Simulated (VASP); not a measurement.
# NdSbO4 (F-43m) in VASP: further runs

Runs on NdSbO4. Level: PBE. Tasks: relaxation of cell and atoms.

Everything below comes from runs of VASP 6.6.1. Logs are shortened: lines on timing, memory, paths and dates and some standing lists are left out, and cuts for length are marked.

### 1 The cell of the first run

It takes space group F-43m (No. 216, cubic). The conventional cell has a = 6.982 Å, b = 6.982 Å, c = 6.982 Å, α = 90.00°, β = 90.00°, γ = 90.00°. Within 3.8 Å of Nd (site symmetry -43m) lie 12 O at 2.90 Å and 4 Sb at 3.02 Å. Within 3.8 Å of Sb (site symmetry -43m) lie 12 O at 2.89 Å and 4 Nd at 3.02 Å. Within 3.3 Å of O (site symmetry 3m) lie 6 O at 2.46 to 2.47 Å and 3 Sb at 2.89 Å and 3 Nd at 2.90 Å.

The cell was generated, and may not be a known phase.

### 2 Relaxation of cell and atoms, PBE

Contents of INCAR:

```
SYSTEM = NdSbO4
ALGO = Normal ; EDIFF = 1E-7
EDIFFG = -0.08 ; ENCUT = 600
GGA = PE ; GGA_COMPAT = .False.
IBRION = 2 ; ISIF = 3
ISMEAR = 0 ; LASPH = .True.
LCHARG = .False. ; LMAXMIX = 6
LREAL = .False. ; LWAVE = .False.
NELM = 200 ; NELMIN = 4
NSW = 36 ; PREC = Accurate
SIGMA = 0.15
```

Contents of KPOINTS:

```
k-points
0
Gamma
  3 3 3
  0 0 0
```

Contents of POSCAR:

```
NdSbO4
1.0
    0.0000000000      3.4911027200      3.4911027200
    3.4911027200      0.0000000000      3.4911027200
    3.4911027200      3.4911027200      0.0000000000
Nd Sb O
1 1 4
Direct
    0.0000000000      0.0000000000      0.0000000000
    0.7500000000      0.7500000000      0.7500000000
    0.8741360600      0.3752879800      0.3752879800
    0.3752879800      0.3752879800      0.3752879800
    0.3752879800      0.8741360600      0.3752879800
    0.3752879800      0.3752879800      0.8741360600
```

Potentials or basis: VASP PAW PBE potentials, release 64 (Nd_3, Sb, O), 4f in core.

Started as:

```console
> cat potpaw_PBE.64/Nd_3/POTCAR potpaw_PBE.64/Sb/POTCAR potpaw_PBE.64/O/POTCAR > POTCAR
> mpirun -np 1 vasp_std > vasp.out
```

OUTCAR:

```text
SYSTEM = NdSbO4
   EDIFF = 1E-7
   EDIFFG = -0.08
   ENCUT = 600
   GGA = PE
   IBRION = 2
   ISIF = 3
   ISMEAR = 0
   LASPH = .True.
   LREAL = .False.
   NELM = 200
   NELMIN = 4
   NSW = 36
   PREC = Accurate

 ion  position               nearest neighbor table
   1  0.000  0.000  0.000-   2 3.02   2 3.02   2 3.02   2 3.02
   2  0.750  0.750  0.750-   1 3.02   1 3.02   1 3.02   1 3.02
   3  0.874  0.375  0.375-
   4  0.375  0.375  0.375-
   5  0.375  0.874  0.375-
   6  0.375  0.375  0.874-

  LATTYP: Found a face centered cubic cell.
 ALAT       =     6.9822054400

  Lattice vectors:

 A1 = (   0.0000000000,   3.4911027200,   3.4911027200)
 A2 = (   3.4911027200,   0.0000000000,   3.4911027200)
 A3 = (   3.4911027200,   3.4911027200,   0.0000000000)

Analysis of symmetry for initial positions (statically):
=====================================================================
 Subroutine PRICEL returns:
 Original cell was already a primitive cell.

 Routine SETGRP: Setting up the symmetry group for a
 face centered cubic supercell.

 Subroutine GETGRP returns: Found 24 space group operations
 (whereof 24 operations were pure point group operations)
 out of a pool of 48 trial point group operations.

The static configuration has the point symmetry T_d .

Analysis of symmetry for dynamics (positions and initial velocities):
=====================================================================
 Subroutine PRICEL returns:
 Original cell was already a primitive cell.

 Routine SETGRP: Setting up the symmetry group for a
 face centered cubic supercell.

 Subroutine GETGRP returns: Found 24 space group operations
 (whereof 24 operations were pure point group operations)
 out of a pool of 48 trial point group operations.

The dynamic configuration has the point symmetry T_d .

 Subroutine INISYM returns: Found 24 space group operations
 (whereof 24 operations are pure point group operations),
 and found     1 'primitive' translations

----------------------------------------------------------------------------------------

                                     Primitive cell

  volume of cell :      85.0977

  direct lattice vectors                    reciprocal lattice vectors
     0.000000000  3.491102720  3.491102720    -0.143221223  0.143221223  0.143221223
     3.491102720  0.000000000  3.491102720     0.143221223 -0.143221223  0.143221223
     3.491102720  3.491102720  0.000000000     0.143221223  0.143221223 -0.143221223

  length of vectors
     4.937164814  4.937164814  4.937164814     0.248066434  0.248066434  0.248066434

  position of ions in fractional coordinates (direct lattice)
     0.000000000  0.000000000  0.000000000
     0.750000000  0.750000000  0.750000000
     0.874136060  0.375287980  0.375287980
     0.375287980  0.375287980  0.375287980
     0.375287980  0.874136060  0.375287980
     0.375287980  0.375287980  0.874136060

  ion indices of the primitive-cell ions
   primitive index   ion index
                 1           1
                 2           2
                 3           3
                 4           4
                 5           5
                 6           6

----------------------------------------------------------------------------------------

 KPOINTS: k-points

Automatic generation of k-mesh.
 Grid dimensions read from file:
 generate k-points for:    3    3    3

 Generating k-lattice:

  Cartesian coordinates                     Fractional coordinates (reciprocal lattice)
    -0.047740408  0.047740408  0.047740408     0.333333333  0.000000000  0.000000000
     0.047740408 -0.047740408  0.047740408     0.000000000  0.333333333  0.000000000
     0.047740408  0.047740408 -0.047740408     0.000000000  0.000000000  0.333333333

  Length of vectors
     0.082688811  0.082688811  0.082688811

  Shift w.r.t. Gamma in fractional coordinates (k-lattice)
     0.000000000  0.000000000  0.000000000

 Subroutine IBZKPT returns following result:
 ===========================================

 Found      4 irreducible k-points:

 Following reciprocal coordinates:
            Coordinates               Weight
  0.000000  0.000000  0.000000      1.000000
  0.333333  0.000000  0.000000      8.000000
  0.333333  0.333333  0.000000      6.000000
 -0.333333  0.333333  0.000000     12.000000
   k-points           NKPTS =      4   k-points in BZ     NKDIM =      4   number of bands    NBANDS=     24
   number of dos      NEDOS =    301   number of ions     NIONS =      6
   total plane-waves  NPLWV =  64000
   dimension x,y,z NGX =    40 NGY =   40 NGZ =   40
   dimension x,y,z NGXF=    80 NGYF=   80 NGZF=   80
   ions per type =               1   1   4
   NGX,Y,Z   is equivalent  to a cutoff of  13.47, 13.47, 13.47 a.u.
   NGXF,Y,Z  is equivalent  to a cutoff of  26.94, 26.94, 26.94 a.u.
 SYSTEM =  NdSbO4
   PREC   = accura    normal or accurate (medium, high low for compatibility)
   ISTART =      0    job   : 0-new  1-cont  2-samecut
   ICHARG =      2    charge: 1-file 2-atom 10-const
   ISPIN  =      1    spin polarized calculation?
   LNONCOLLINEAR =      F non collinear calculations
   LSORBIT =      F    spin-orbit coupling
   LASPH  =      T    aspherical Exc in radial PAW
   ENCUT  =  600.0 eV  44.10 Ry    6.64 a.u.   9.86  9.86  9.86*2*pi/ulx,y,z
   NELM   =    200;   NELMIN=  4; NELMDL= -5     # of ELM steps
   EDIFF  = 0.1E-06   stopping-criterion for ELM
   LREAL  =      F    real-space projection
   EDIFFG = -.8E-01   stopping-criterion for IOM
   NSW    =     36    number of steps for IOM
   IBRION =      2    ionic relax: 0-MD 1-quasi-New 2-CG
   NFREE  =      1    steps in history (QN), initial steepest desc. (CG)
   ISIF   =      3    stress and relaxation
   ISYM   =      2    0-nonsym 1-usesym 2-fastsym
   POTIM  = 0.5000    time-step for ionic-motion
   TEBEG  =    0.0;   TEEND  =   0.0 temperature during run
   PSTRESS=    0.0 pullay stress
   NELECT =      40.0000    total number of electrons
   NUPDOWN=      -1.0000    fix difference up-down
   EMIN   =  10.00;   EMAX   =-10.00  energy-range for DOS
   EFERMI =   0.00;   METHOD = LEGACY
   ISMEAR =     0;   SIGMA  =   0.15  broadening in eV -4-tet -1-fermi 0-gaus
   EFERMI_NEDOS =   21; number of points for ismear=-14 and -15
   IALGO  =     38    algorithm
   IMIX   =      4    mixing-type and parameters
     AMIX     =   0.40;   BMIX     =  1.00
     AMIX_MAG =   1.60;   BMIX_MAG =  1.00
  volume/ion in A,a.u.               =      14.18        95.71
  Fermi-wavevector in a.u.,A,eV,Ry     =   1.272884  2.405402 22.044622  1.620234
  Thomas-Fermi vector in A             =   2.405738
   LORBIT       =      0    0 simple, 1 ext, 2 COOP (PROOUT), +10 PAW based schemes
   GGA     = PE    functional components
   LHFCALC =     F    Hartree Fock is set to
   AEXX    =    0.0000 exact exchange contribution
   IVDW    =     0    specifies the selected vdW correction
   LEPSILON=     F    determine dielectric tensor
   LRPA    =     F    only Hartree local field effects (RPA)
 conjugate gradient relaxation of ions
 non-spin polarized calculation
 Gauss-broadening in eV      SIGMA  =   0.15
  energy-cutoff  :      600.00
  volume of cell :       85.10
 maximum number of plane-waves:      2858
   NGX = 19   NGY = 19   NGZ = 19

--------------------------------------- Ionic step        1  -------------------------------------------

 number of electron      40.0000011 magnetization

 Free energy of the ion-electron system (eV)
  ---------------------------------------------------
  ext. energy  EPLUGINS =         0.00000000
  ---------------------------------------------------
  free energy    TOTEN  =       -28.14132789 eV

  energy without entropy =      -28.07044650  energy(sigma->0) =      -28.10588720

------------------------ aborting loop because EDIFF is reached ----------------------------------------

  FORCE on cell =-STRESS in cart. coord.  units (eV):
  Direction    XX          YY          ZZ          XY          YZ          ZX
  --------------------------------------------------------------------------------------
  -------------------------------------------------------------------------------------
  Total       -4.1208659     -4.1208659     -4.1208659      0.0000000      0.0000000     -0.0000000
  in kB      -77.5856112    -77.5856112    -77.5856112      0.0000000      0.0000000     -0.0000000
  external PRESSURE =     -77.5856112 kB  Pullay stress =       0.0000000 kB

 VOLUME and BASIS-vectors are now :
 -----------------------------------------------------------------------------
  energy-cutoff  :      600.00
  volume of cell :       85.10
      direct lattice vectors                 reciprocal lattice vectors
     0.000000000  3.491102720  3.491102720    -0.143221223  0.143221223  0.143221223
     3.491102720  0.000000000  3.491102720     0.143221223 -0.143221223  0.143221223
     3.491102720  3.491102720  0.000000000     0.143221223  0.143221223 -0.143221223

 POSITION                                       TOTAL-FORCE (eV/Angst)
 -----------------------------------------------------------------------------------
      0.00000      0.00000      0.00000         0.000000      0.000000      0.000000
      5.23665      5.23665      5.23665         0.000000      0.000000      0.000000
      2.62034      4.36187      4.36187        -0.124427      0.124427      0.124427
      2.62034      2.62034      2.62034        -0.124427     -0.124427     -0.124427
      4.36187      2.62034      4.36187         0.124427     -0.124427      0.124427
      4.36187      4.36187      2.62034         0.124427      0.124427     -0.124427
 -----------------------------------------------------------------------------------
    total drift:                               -0.000000     -0.000000     -0.000000
[... 110 lines left out ...]
 POSITION                                       TOTAL-FORCE (eV/Angst)
 -----------------------------------------------------------------------------------
      0.00000      0.00000      0.00000        -0.000000     -0.000000     -0.000000
      5.09263      5.09263      5.09263        -0.000000     -0.000000     -0.000000
      2.54346      4.24672      4.24672        -0.065011      0.065011      0.065011
      2.54346      2.54346      2.54346        -0.065011     -0.065011     -0.065011
      4.24672      2.54346      4.24672         0.065011     -0.065011      0.065011
      4.24672      4.24672      2.54346         0.065011      0.065011     -0.065011
 -----------------------------------------------------------------------------------
    total drift:                               -0.000000     -0.000000     -0.000000

  FREE ENERGIE OF THE ION-ELECTRON SYSTEM (eV)
  ---------------------------------------------------
  free  energy   TOTEN  =       -28.3275406285 eV

  energy  without entropy=      -28.2646522571  energy(sigma->0) =      -28.29609644

--------------------------------------- Ionic step        5  -------------------------------------------

 number of electron      39.9999993 magnetization

 Free energy of the ion-electron system (eV)
  ---------------------------------------------------
  ext. energy  EPLUGINS =         0.00000000
  ---------------------------------------------------
  free energy    TOTEN  =       -28.32923494 eV

  energy without entropy =      -28.26722411  energy(sigma->0) =      -28.29822953

 E-fermi :   5.8007     XC(G=0): -11.4382

 val. band max:        5.5855397963   @ k =   0.0000   0.0000   0.0000
 cond. band min:       5.8626411896   @ k =   0.3333   0.3333   0.0000
 fundamental gap:      0.2771013934
 Fermi energy:         5.8006943225

 k-point     1 :       0.0000    0.0000    0.0000
  band No.  band energies     occupation
      1     -32.1689      2.00000
      2     -13.3357      2.00000
      3     -13.3357      2.00000
      4     -13.3357      2.00000
      5     -13.1211      2.00000
      6     -10.6248      2.00000
[... 16 lines left out ...]
     23       6.7017      0.00000
     24       6.7017      0.00000

 k-point     2 :       0.3333    0.0000    0.0000
  band No.  band energies     occupation
      1     -32.1625      2.00000
      2     -14.0047      2.00000
      3     -13.3576      2.00000
      4     -13.3576      2.00000
      5     -12.1491      2.00000
      6     -11.0621      2.00000
[... 83 lines left out ...]
 VOLUME and BASIS-vectors are now :
 -----------------------------------------------------------------------------
  energy-cutoff  :      600.00
  volume of cell :       78.31
      direct lattice vectors                 reciprocal lattice vectors
    -0.000000000  3.395632602  3.395632602    -0.147247968  0.147247968  0.147247968
     3.395632602  0.000000000  3.395632602     0.147247968 -0.147247968  0.147247968
     3.395632602  3.395632602 -0.000000000     0.147247968  0.147247968 -0.147247968

 POSITION                                       TOTAL-FORCE (eV/Angst)
 -----------------------------------------------------------------------------------
      0.00000      0.00000      0.00000        -0.000000     -0.000000     -0.000000
      5.09345      5.09345      5.09345        -0.000000     -0.000000     -0.000000
      2.54093      4.25034      4.25034        -0.032239      0.032239      0.032239
      2.54093      2.54093      2.54093        -0.032239     -0.032239     -0.032239
      4.25034      2.54093      4.25034         0.032239     -0.032239      0.032239
      4.25034      4.25034      2.54093         0.032239      0.032239     -0.032239
 -----------------------------------------------------------------------------------
    total drift:                               -0.000000     -0.000000     -0.000000

  FREE ENERGIE OF THE ION-ELECTRON SYSTEM (eV)
  ---------------------------------------------------
  free  energy   TOTEN  =       -28.3292349443 eV

  energy  without entropy=      -28.2672241081  energy(sigma->0) =      -28.29822953

 reached required accuracy - stopping structural energy minimisation
```

Wall time 2.8 min (1 thread of Intel Xeon 8259CL, shared host); peak memory 0.25 GiB.

Results:

| Quantity | Value |
| --- | --- |
| Free energy | -28.3292 eV |
| Relaxed volume | 13.05 Å³/atom |
| Relaxed cell | a = 4.802 Å, b = 4.802 Å, c = 4.802 Å, α = 60.00°, β = 60.00°, γ = 60.00° |
| Space group after relaxing (to 0.1 Å) | F-43m (No. 216) |
| Energy gained by relaxing | 31.3 meV/atom |
| Ionic steps | 5 |
| Pressure after relaxing | -0.1 GPa |
| Largest force after relaxing | 0.056 eV/Å |
| Band gap on the k mesh | zero (bands 20 and 21 overlap by 0.28 eV) |

Forces in eV/Å, atoms in the order of the input:
```
Nd   0.000  0.000  0.000
Sb   0.000  0.000  0.000
O   -0.032  0.032  0.032
O   -0.032 -0.032 -0.032
O    0.032 -0.032  0.032
O    0.032  0.032 -0.032
```

The path:
```tsv
step	energy change (eV)	largest force (eV/Å)	pressure (GPa)	volume (Å³)
1	0.0000	0.2155	-7.76	85.10
2	-0.1793	0.0818	1.93	76.92
3	-0.1863	0.1097	0.10	78.13
4	-0.1862	0.1126	-0.09	78.27
5	-0.1879	0.0558	-0.11	78.31
```

Final structure:
```cif
data_structure
_symmetry_space_group_name_H-M 'P 1'
_symmetry_Int_Tables_number 1
_cell_length_a 4.8021
_cell_length_b 4.8021
_cell_length_c 4.8021
_cell_angle_alpha 60.000
_cell_angle_beta 60.000
_cell_angle_gamma 60.000
_cell_volume 78.31
loop_
_atom_site_label
_atom_site_type_symbol
_atom_site_fract_x
_atom_site_fract_y
_atom_site_fract_z
_atom_site_occupancy
Nd1 Nd 0.00000 0.00000 0.00000 1
Sb1 Sb 0.75000 0.75000 0.75000 1
O1 O 0.87756 0.37415 0.37415 1
O2 O 0.37415 0.37415 0.37415 1
O3 O 0.37415 0.87756 0.37415 1
O4 O 0.37415 0.37415 0.87756 1
```

Levels at points of the mesh, in eV from the Fermi level:
| k point | band 17 | band 18 | band 19 | band 20 | band 21 | band 22 | band 23 | band 24 |
| --- | --- | --- | --- | --- | --- | --- | --- | --- |
| (0.00, 0.00, 0.00) | -0.59 | -0.59 | -0.22 | -0.22 | -0.22 | 0.90 | 0.90 | 0.90 |

Caveat: the k points lie up to 0.53 Å⁻¹ apart in the final cell; spin-orbit coupling is left out, which moves the levels of the heavy elements; the 4f electrons are frozen in the core, so they carry no moment and show no levels; the run has no spin polarisation; the relaxation stopped at a loose force limit of 0.08 eV/Å, so its end isn't a converged minimum. Spin polarisation is off, so any magnetic state and its effect on volume and gap are missing.

(Continued in part 2 of 2.)

The gap in the log of VASP goes by the Fermi energy; the results here count the filled bands.